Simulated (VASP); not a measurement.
# EuMoO3 (Pm-3m) in VASP: single point with PBEsol+U

Aim: the single point of EuMoO3 with PBEsol+U.

Everything below comes from runs of VASP 6.6.1. Logs are shortened: lines on timing, memory, paths and dates and some standing lists are left out, and cuts for length are marked.

**1. The cell of the first run**

The structure is cubic, space group Pm-3m (No. 221). The conventional cell has a = 4.100 Å, b = 4.100 Å, c = 4.100 Å, α = 90.00°, β = 90.00°, γ = 90.00°. Eu (site symmetry m-3m) has 12 O at 2.90 Å and 8 Mo at 3.55 Å within 3.8 Å. Mo (site symmetry m-3m) has 6 O at 2.05 Å within 2.7 Å. Within 2.7 Å of O (site symmetry 4/mmm) lie 2 Mo at 2.05 Å.

**2. Single point, PBEsol+U, collinear spin, ferromagnetic start**

Input file INCAR:

```
PREC = Accurate
ENCUT = 520
EDIFF = 1E-6
ISMEAR = 1
SIGMA = 0.1
LREAL = False
LASPH = True
NELM = 150
ALGO = Normal
ISIF = 2
LWAVE = False
LCHARG = True
ISPIN = 2
MAGMOM = 9.1 0 0 0 0
LORBIT = 11
LMAXMIX = 6
LDAU = True
LDAUTYPE = 2
LDAUL = 3 -1 -1
LDAUU = 6 0 0
LDAUJ = 0 0 0
LDAUPRINT = 1
GGA = PS
LELF = True
LVHAR = True
NBANDS = 36
```

Input file KPOINTS:

```
Automatic mesh
0
Gamma
  6 6 6
```

Input file POSCAR:

```
EuMoO3
1.0
    4.1002200000      0.0000000000      0.0000000000
    0.0000000000      4.1002200000      0.0000000000
    0.0000000000      0.0000000000      4.1002200000
Eu Mo O
1 1 3
Direct
    0.0000000000      0.0000000000      0.0000000000
    0.5000000000      0.5000000000      0.5000000000
    0.5000000000      0.5000000000      0.0000000000
    0.5000000000      0.0000000000      0.5000000000
    0.0000000000      0.5000000000      0.5000000000
```

Potentials or basis: VASP PAW PBE potentials, release 64 (Eu, Mo_sv, O).

On the command line:

```console
$ cat potpaw_PBE.64/Eu/POTCAR potpaw_PBE.64/Mo_sv/POTCAR potpaw_PBE.64/O/POTCAR > POTCAR
$ mpirun -np 1 vasp_std > vasp.out
```

OUTCAR:

```text
PREC = Accurate
   ENCUT = 520
   EDIFF = 1E-6
   ISMEAR = 1
   LREAL = False
   LASPH = True
   NELM = 150
   ISIF = 2
   ISPIN = 2
   LORBIT = 11
   GGA = PS

 ion  position               nearest neighbor table
   1  0.000  0.000  0.000-
   2  0.500  0.500  0.500-   3 2.05   4 2.05   5 2.05   3 2.05   4 2.05   5 2.05
   3  0.500  0.500  0.000-   2 2.05   2 2.05
   4  0.500  0.000  0.500-   2 2.05   2 2.05
   5  0.000  0.500  0.500-   2 2.05   2 2.05

  LATTYP: Found a simple cubic cell.
 ALAT       =     4.1002200000

  Lattice vectors:

 A1 = (   4.1002200000,   0.0000000000,   0.0000000000)
 A2 = (   0.0000000000,   4.1002200000,   0.0000000000)
 A3 = (   0.0000000000,   0.0000000000,   4.1002200000)

Analysis of symmetry for initial positions (statically):
=====================================================================
 Subroutine PRICEL returns:
 Original cell was already a primitive cell.

 Routine SETGRP: Setting up the symmetry group for a
 simple cubic supercell.

 Subroutine GETGRP returns: Found 48 space group operations
 (whereof 48 operations were pure point group operations)
 out of a pool of 48 trial point group operations.

The static configuration has the point symmetry O_h .

Analysis of symmetry for dynamics (positions and initial velocities):
=====================================================================
 Subroutine PRICEL returns:
 Original cell was already a primitive cell.

 Routine SETGRP: Setting up the symmetry group for a
 simple cubic supercell.

 Subroutine GETGRP returns: Found 48 space group operations
 (whereof 48 operations were pure point group operations)
 out of a pool of 48 trial point group operations.

The dynamic configuration has the point symmetry O_h .

Analysis of structural, dynamic, and magnetic symmetry:
=====================================================================
 Subroutine PRICEL returns:
 Original cell was already a primitive cell.

 Routine SETGRP: Setting up the symmetry group for a
 simple cubic supercell.

 Subroutine GETGRP returns: Found 48 space group operations
 (whereof 48 operations were pure point group operations)
 out of a pool of 48 trial point group operations.

The overall configuration has the point symmetry O_h .

 Subroutine INISYM returns: Found 48 space group operations
 (whereof 48 operations are pure point group operations),
 and found     1 'primitive' translations

----------------------------------------------------------------------------------------

                                     Primitive cell

  volume of cell :      68.9321

  direct lattice vectors                    reciprocal lattice vectors
     4.100220000  0.000000000  0.000000000     0.243889352  0.000000000  0.000000000
     0.000000000  4.100220000  0.000000000     0.000000000  0.243889352  0.000000000
     0.000000000  0.000000000  4.100220000     0.000000000  0.000000000  0.243889352

  length of vectors
     4.100220000  4.100220000  4.100220000     0.243889352  0.243889352  0.243889352

  position of ions in fractional coordinates (direct lattice)
     0.000000000  0.000000000  0.000000000
     0.500000000  0.500000000  0.500000000
     0.500000000  0.500000000  0.000000000
     0.500000000  0.000000000  0.500000000
     0.000000000  0.500000000  0.500000000

  ion indices of the primitive-cell ions
   primitive index   ion index
                 1           1
                 2           2
                 3           3
                 4           4
                 5           5

[... 87 lines left out ...]
  volume/ion in A,a.u.               =      13.79        93.04
  Fermi-wavevector in a.u.,A,eV,Ry     =   1.461054  2.760992 29.044081  2.134680
  Thomas-Fermi vector in A             =   2.577431
   LORBIT       =     11    0 simple, 1 ext, 2 COOP (PROOUT), +10 PAW based schemes
 LDA+U is selected, type is set to LDAUTYPE =  2
   angular momentum for each species LDAUL =     3   -1   -1
   U (eV)           for each species LDAUU =   6.0  0.0  0.0
   J (eV)           for each species LDAUJ =   0.0  0.0  0.0
   GGA     = PS    functional components
   LHFCALC =     F    Hartree Fock is set to
   AEXX    =    0.0000 exact exchange contribution
   IVDW    =     0    specifies the selected vdW correction
   LEPSILON=     F    determine dielectric tensor
   LRPA    =     F    only Hartree local field effects (RPA)
 spin polarized calculation
 Methfessel and Paxton  Order N= 1 SIGMA  =   0.10
  energy-cutoff  :      520.00
  volume of cell :       68.93
 maximum number of plane-waves:      1881
   NGX = 15   NGY = 15   NGZ = 15

atom =   1  type =  1  l = 3

 onsite density matrix

spin component  1

  0.9803 -0.0000 -0.0025  0.0000  0.0000 -0.0000  0.0000
 -0.0000  0.9771  0.0000  0.0000  0.0000  0.0000  0.0000
 -0.0025  0.0000  0.9815  0.0000 -0.0000 -0.0000 -0.0000
  0.0000  0.0000  0.0000  0.9784  0.0000  0.0000  0.0000
  0.0000  0.0000 -0.0000  0.0000  0.9815  0.0000  0.0025
 -0.0000  0.0000 -0.0000  0.0000  0.0000  0.9835 -0.0000
  0.0000  0.0000 -0.0000  0.0000  0.0025 -0.0000  0.9803

spin component  2

  0.0013  0.0000 -0.0008 -0.0000 -0.0000  0.0000 -0.0000
  0.0000  0.0019 -0.0000 -0.0000 -0.0000 -0.0000 -0.0000
 -0.0008 -0.0000  0.0017 -0.0000 -0.0000  0.0000  0.0000
 -0.0000 -0.0000 -0.0000  0.0007 -0.0000 -0.0000 -0.0000
 -0.0000 -0.0000 -0.0000 -0.0000  0.0017  0.0000  0.0008
  0.0000 -0.0000  0.0000 -0.0000  0.0000  0.0023 -0.0000
 -0.0000 -0.0000  0.0000 -0.0000  0.0008 -0.0000  0.0013

 occupancies and eigenvectors

  o =  0.0007  v =  0.0000  0.0000  0.0000  0.0000  0.0000  0.0000  0.0000  0.0001  0.0000  0.0001  1.0000 -0.0001  0.0000  0.0002      0.0000  0.0000  0.0000  0.0000  0.0000  0.0000  0.0000  0.0000  0.0000  0.0000  0.0000  0.0000  0.0000  0.0000
  o =  0.0007  v =  0.0000  0.0000  0.0000  0.0000  0.0000  0.0000  0.0000  0.7906 -0.0000  0.6124 -0.0002  0.0016 -0.0000 -0.0021      0.0000  0.0000  0.0000  0.0000  0.0000  0.0000  0.0000  0.0000  0.0000  0.0000  0.0000  0.0000  0.0000  0.0000
  o =  0.0007  v =  0.0000  0.0000  0.0000  0.0000  0.0000  0.0000  0.0000 -0.0021 -0.0000 -0.0016  0.0002  0.6124 -0.0000 -0.7906      0.0000  0.0000  0.0000  0.0000  0.0000  0.0000  0.0000  0.0000  0.0000  0.0000  0.0000  0.0000  0.0000  0.0000
  o =  0.0019  v =  0.0000  0.0000  0.0000  0.0000  0.0000  0.0000  0.0000  0.0000  1.0000  0.0000  0.0000  0.0000 -0.0000  0.0000      0.0000  0.0000  0.0000  0.0000  0.0000  0.0000  0.0000  0.0000  0.0000  0.0000  0.0000  0.0000  0.0000  0.0000
  o =  0.0023  v =  0.0000  0.0000  0.0000  0.0000  0.0000  0.0000  0.0000  0.6124 -0.0000 -0.7906 -0.0000  0.0008  0.0001  0.0006      0.0000  0.0000  0.0000  0.0000  0.0000  0.0000  0.0000  0.0000  0.0000  0.0000  0.0000  0.0000  0.0000  0.0000
  o =  0.0023  v =  0.0000  0.0000  0.0000  0.0000  0.0000  0.0000  0.0000  0.0006  0.0000 -0.0008  0.0000 -0.7906  0.0000 -0.6124      0.0000  0.0000  0.0000  0.0000  0.0000  0.0000  0.0000  0.0000  0.0000  0.0000  0.0000  0.0000  0.0000  0.0000
  o =  0.0023  v =  0.0000  0.0000  0.0000  0.0000  0.0000  0.0000  0.0000 -0.0001  0.0000  0.0001 -0.0000  0.0000  1.0000  0.0000      0.0000  0.0000  0.0000  0.0000  0.0000  0.0000  0.0000  0.0000  0.0000  0.0000  0.0000  0.0000  0.0000  0.0000
  o =  0.9771  v = -0.0000 -1.0000 -0.0000  0.0000  0.0000 -0.0000 -0.0000  0.0000  0.0000  0.0000  0.0000  0.0000  0.0000  0.0000      0.0000  0.0000  0.0000  0.0000  0.0000  0.0000  0.0000  0.0000  0.0000  0.0000  0.0000  0.0000  0.0000  0.0000
  o =  0.9784  v =  0.7906 -0.0000  0.6124  0.0003 -0.0033  0.0000  0.0043  0.0000  0.0000  0.0000  0.0000  0.0000  0.0000  0.0000      0.0000  0.0000  0.0000  0.0000  0.0000  0.0000  0.0000  0.0000  0.0000  0.0000  0.0000  0.0000  0.0000  0.0000
  o =  0.9784  v =  0.0043  0.0000  0.0034 -0.0755  0.6106  0.0000 -0.7883  0.0000  0.0000  0.0000  0.0000  0.0000  0.0000  0.0000      0.0000  0.0000  0.0000  0.0000  0.0000  0.0000  0.0000  0.0000  0.0000  0.0000  0.0000  0.0000  0.0000  0.0000
  o =  0.9784  v =  0.0001  0.0000  0.0001  0.9971  0.0463 -0.0000 -0.0597  0.0000  0.0000  0.0000  0.0000  0.0000  0.0000  0.0000      0.0000  0.0000  0.0000  0.0000  0.0000  0.0000  0.0000  0.0000  0.0000  0.0000  0.0000  0.0000  0.0000  0.0000
  o =  0.9835  v = -0.0000 -0.0000  0.0000  0.0000 -0.0089  0.9999 -0.0069  0.0000  0.0000  0.0000  0.0000  0.0000  0.0000  0.0000      0.0000  0.0000  0.0000  0.0000  0.0000  0.0000  0.0000  0.0000  0.0000  0.0000  0.0000  0.0000  0.0000  0.0000
  o =  0.9835  v = -0.0187 -0.0000  0.0241  0.0000  0.7902  0.0113  0.6120  0.0000  0.0000  0.0000  0.0000  0.0000  0.0000  0.0000      0.0000  0.0000  0.0000  0.0000  0.0000  0.0000  0.0000  0.0000  0.0000  0.0000  0.0000  0.0000  0.0000  0.0000
  o =  0.9835  v =  0.6121  0.0000 -0.7902  0.0000  0.0241  0.0004  0.0187  0.0000  0.0000  0.0000  0.0000  0.0000  0.0000  0.0000      0.0000  0.0000  0.0000  0.0000  0.0000  0.0000  0.0000  0.0000  0.0000  0.0000  0.0000  0.0000  0.0000  0.0000

 number of electron      48.9999994 magnetization       7.5142342

 Free energy of the ion-electron system (eV)
  ---------------------------------------------------
  ext. energy  EPLUGINS =         0.00000000
  ---------------------------------------------------
  free energy    TOTEN  =       -50.21915165 eV

  energy without entropy =      -50.21850910  energy(sigma->0) =      -50.21893747

 E-fermi :   6.1832     XC(G=0): -11.4596

 val. band max:        6.1821938153   @ k =   0.3333   0.1667   0.1667
 cond. band min:       6.2039508166   @ k =   0.3333   0.1667   0.1667
 fundamental gap:      0.0217570014
 Fermi energy:         6.1832246195

 spin component 1

 k-point     1 :       0.0000    0.0000    0.0000
  band No.  band energies     occupation
      1     -56.6571      1.00000
      2     -34.4418      1.00000
      3     -30.7886      1.00000
      4     -30.7886      1.00000
      5     -30.7886      1.00000
      6     -13.8063      1.00000
[... 769 lines left out ...]
     35      11.5745      0.00000
     36      11.5745      0.00000
 Fermi energy:         6.1832246195

 spin component 2

 k-point     1 :       0.0000    0.0000    0.0000
  band No.  band energies     occupation
      1     -56.3831      1.00000
      2     -31.3101      1.00000
      3     -30.4938      1.00000
      4     -30.4938      1.00000
      5     -30.4938      1.00000
      6     -13.7570      1.00000
[... 769 lines left out ...]
     35      14.8390      0.00000
     36      15.2547      0.00000

------------------------ aborting loop because EDIFF is reached ----------------------------------------

  FORCE on cell =-STRESS in cart. coord.  units (eV):
  Direction    XX          YY          ZZ          XY          YZ          ZX
  --------------------------------------------------------------------------------------
  -------------------------------------------------------------------------------------
  Total       -7.4854146     -7.4854146     -7.4854146      0.0000000      0.0000000     -0.0000000
  in kB     -173.9822581   -173.9822581   -173.9822581      0.0000000      0.0000000     -0.0000000
  external PRESSURE =    -173.9822581 kB  Pullay stress =       0.0000000 kB

 VOLUME and BASIS-vectors are now :
 -----------------------------------------------------------------------------
  energy-cutoff  :      520.00
  volume of cell :       68.93
      direct lattice vectors                 reciprocal lattice vectors
     4.100220000  0.000000000  0.000000000     0.243889352  0.000000000  0.000000000
     0.000000000  4.100220000  0.000000000     0.000000000  0.243889352  0.000000000
     0.000000000  0.000000000  4.100220000     0.000000000  0.000000000  0.243889352

 POSITION                                       TOTAL-FORCE (eV/Angst)
 -----------------------------------------------------------------------------------
      0.00000      0.00000      0.00000         0.000000      0.000000      0.000000
      2.05011      2.05011      2.05011         0.000000      0.000000      0.000000
      2.05011      2.05011      0.00000         0.000000      0.000000      0.000000
      2.05011      0.00000      2.05011         0.000000      0.000000      0.000000
      0.00000      2.05011      2.05011         0.000000      0.000000      0.000000
 -----------------------------------------------------------------------------------
    total drift:                                0.000000      0.000000     -0.000000

  FREE ENERGIE OF THE ION-ELECTRON SYSTEM (eV)
  ---------------------------------------------------
  free  energy   TOTEN  =       -50.2191516539 eV

  energy  without entropy=      -50.2185091039  energy(sigma->0) =      -50.21893747

 total charge

# of ion       s       p       d       f       tot
--------------------------------------------------
    1        2.008   5.747   0.177   6.866  14.797
    2        2.281   6.230   3.677   0.000  12.188
    3        1.552   3.414   0.000   0.000   4.966
    4        1.552   3.414   0.000   0.000   4.966
    5        1.552   3.414   0.000   0.000   4.966
--------------------------------------------------
tot          8.945  22.220   3.854   6.866  41.884

 magnetization (x)

# of ion       s       p       d       f       tot
--------------------------------------------------
    1       -0.016  -0.110   0.029   6.845   6.748
    2        0.003   0.003   0.388   0.000   0.393
    3       -0.000   0.011   0.000   0.000   0.010
    4       -0.000   0.011   0.000   0.000   0.010
    5       -0.000   0.011   0.000   0.000   0.010
--------------------------------------------------
tot         -0.014  -0.076   0.417   6.845   7.172
```

It took 2.4 min on 1 thread of Intel Xeon Platinum 8259CL at 2.50GHz (Skylake/Cascade Lake), shared host; peak memory 0.25 GiB.

Results:

* Free energy: -50.2192 eV
* Pressure: -17.4 GPa
* Net moment: 7.51 μB per cell
* Site moments: Eu +6.75; Mo +0.39; O +0.01 μB
* Valence electrons inside the program's atomic spheres: Eu 14.80; Mo 12.19; O 4.97

Levels at points of the mesh, in eV from the Fermi level:
Spin up:
```
           k point  band 24  band 25  band 26  band 27  band 28  band 29  band 30  band 31  band 32  band 33
(0.00, 0.00, 0.00)    -1.48    -1.41    -1.41    -1.41    -1.33    -1.33    -1.33     1.18     1.18     1.49
(0.50, 0.00, 0.00)    -1.51    -1.51    -1.42    -1.42    -1.19     0.41     0.41     1.20     3.17     3.27
(0.50, 0.50, 0.00)    -1.47    -1.47    -1.47    -1.46     0.39     0.39     1.02     2.15     3.81     4.14
(0.50, 0.50, 0.50)    -1.44    -1.35    -1.35    -1.35     1.31     1.31     1.31     2.80     2.80     2.80
```
Spin down:
| k point | band 17 | band 18 | band 19 | band 20 | band 21 | band 22 | band 23 | band 24 |
| --- | --- | --- | --- | --- | --- | --- | --- | --- |
| (0.00, 0.00, 0.00) | -4.07 | -3.57 | -3.57 | -3.57 | -1.64 | -1.64 | -1.64 | 1.38 |
| (0.50, 0.00, 0.00) | -5.27 | -4.71 | -3.86 | -3.86 | -1.47 | 0.66 | 0.66 | 1.39 |
| (0.50, 0.50, 0.00) | -4.67 | -4.40 | -4.40 | -3.13 | 0.69 | 0.69 | 1.40 | 2.39 |
| (0.50, 0.50, 0.50) | -6.61 | -3.06 | -3.06 | -3.06 | 1.62 | 1.62 | 1.62 | 3.53 |

Eigenvalues of the final occupation matrices:
| site | spin | trace | eigenvalues |
| --- | --- | --- | --- |
| site 1 f | 1 | 6.86 | 0.98 0.98 0.98 0.98 0.98 0.98 0.98 |
| site 1 f | 2 | 0.01 | 0.00 0.00 0.00 0.00 0.00 0.00 0.00 |

Caveat: the PAW data sets were made with another functional, which shifts forces and pressure a little; spin-orbit coupling is left out, which moves the levels of the heavy elements; a cell with one magnetic atom can't hold antiferromagnetic order, which such compounds often take. The state reached can hang on the start; a lower one may exist.
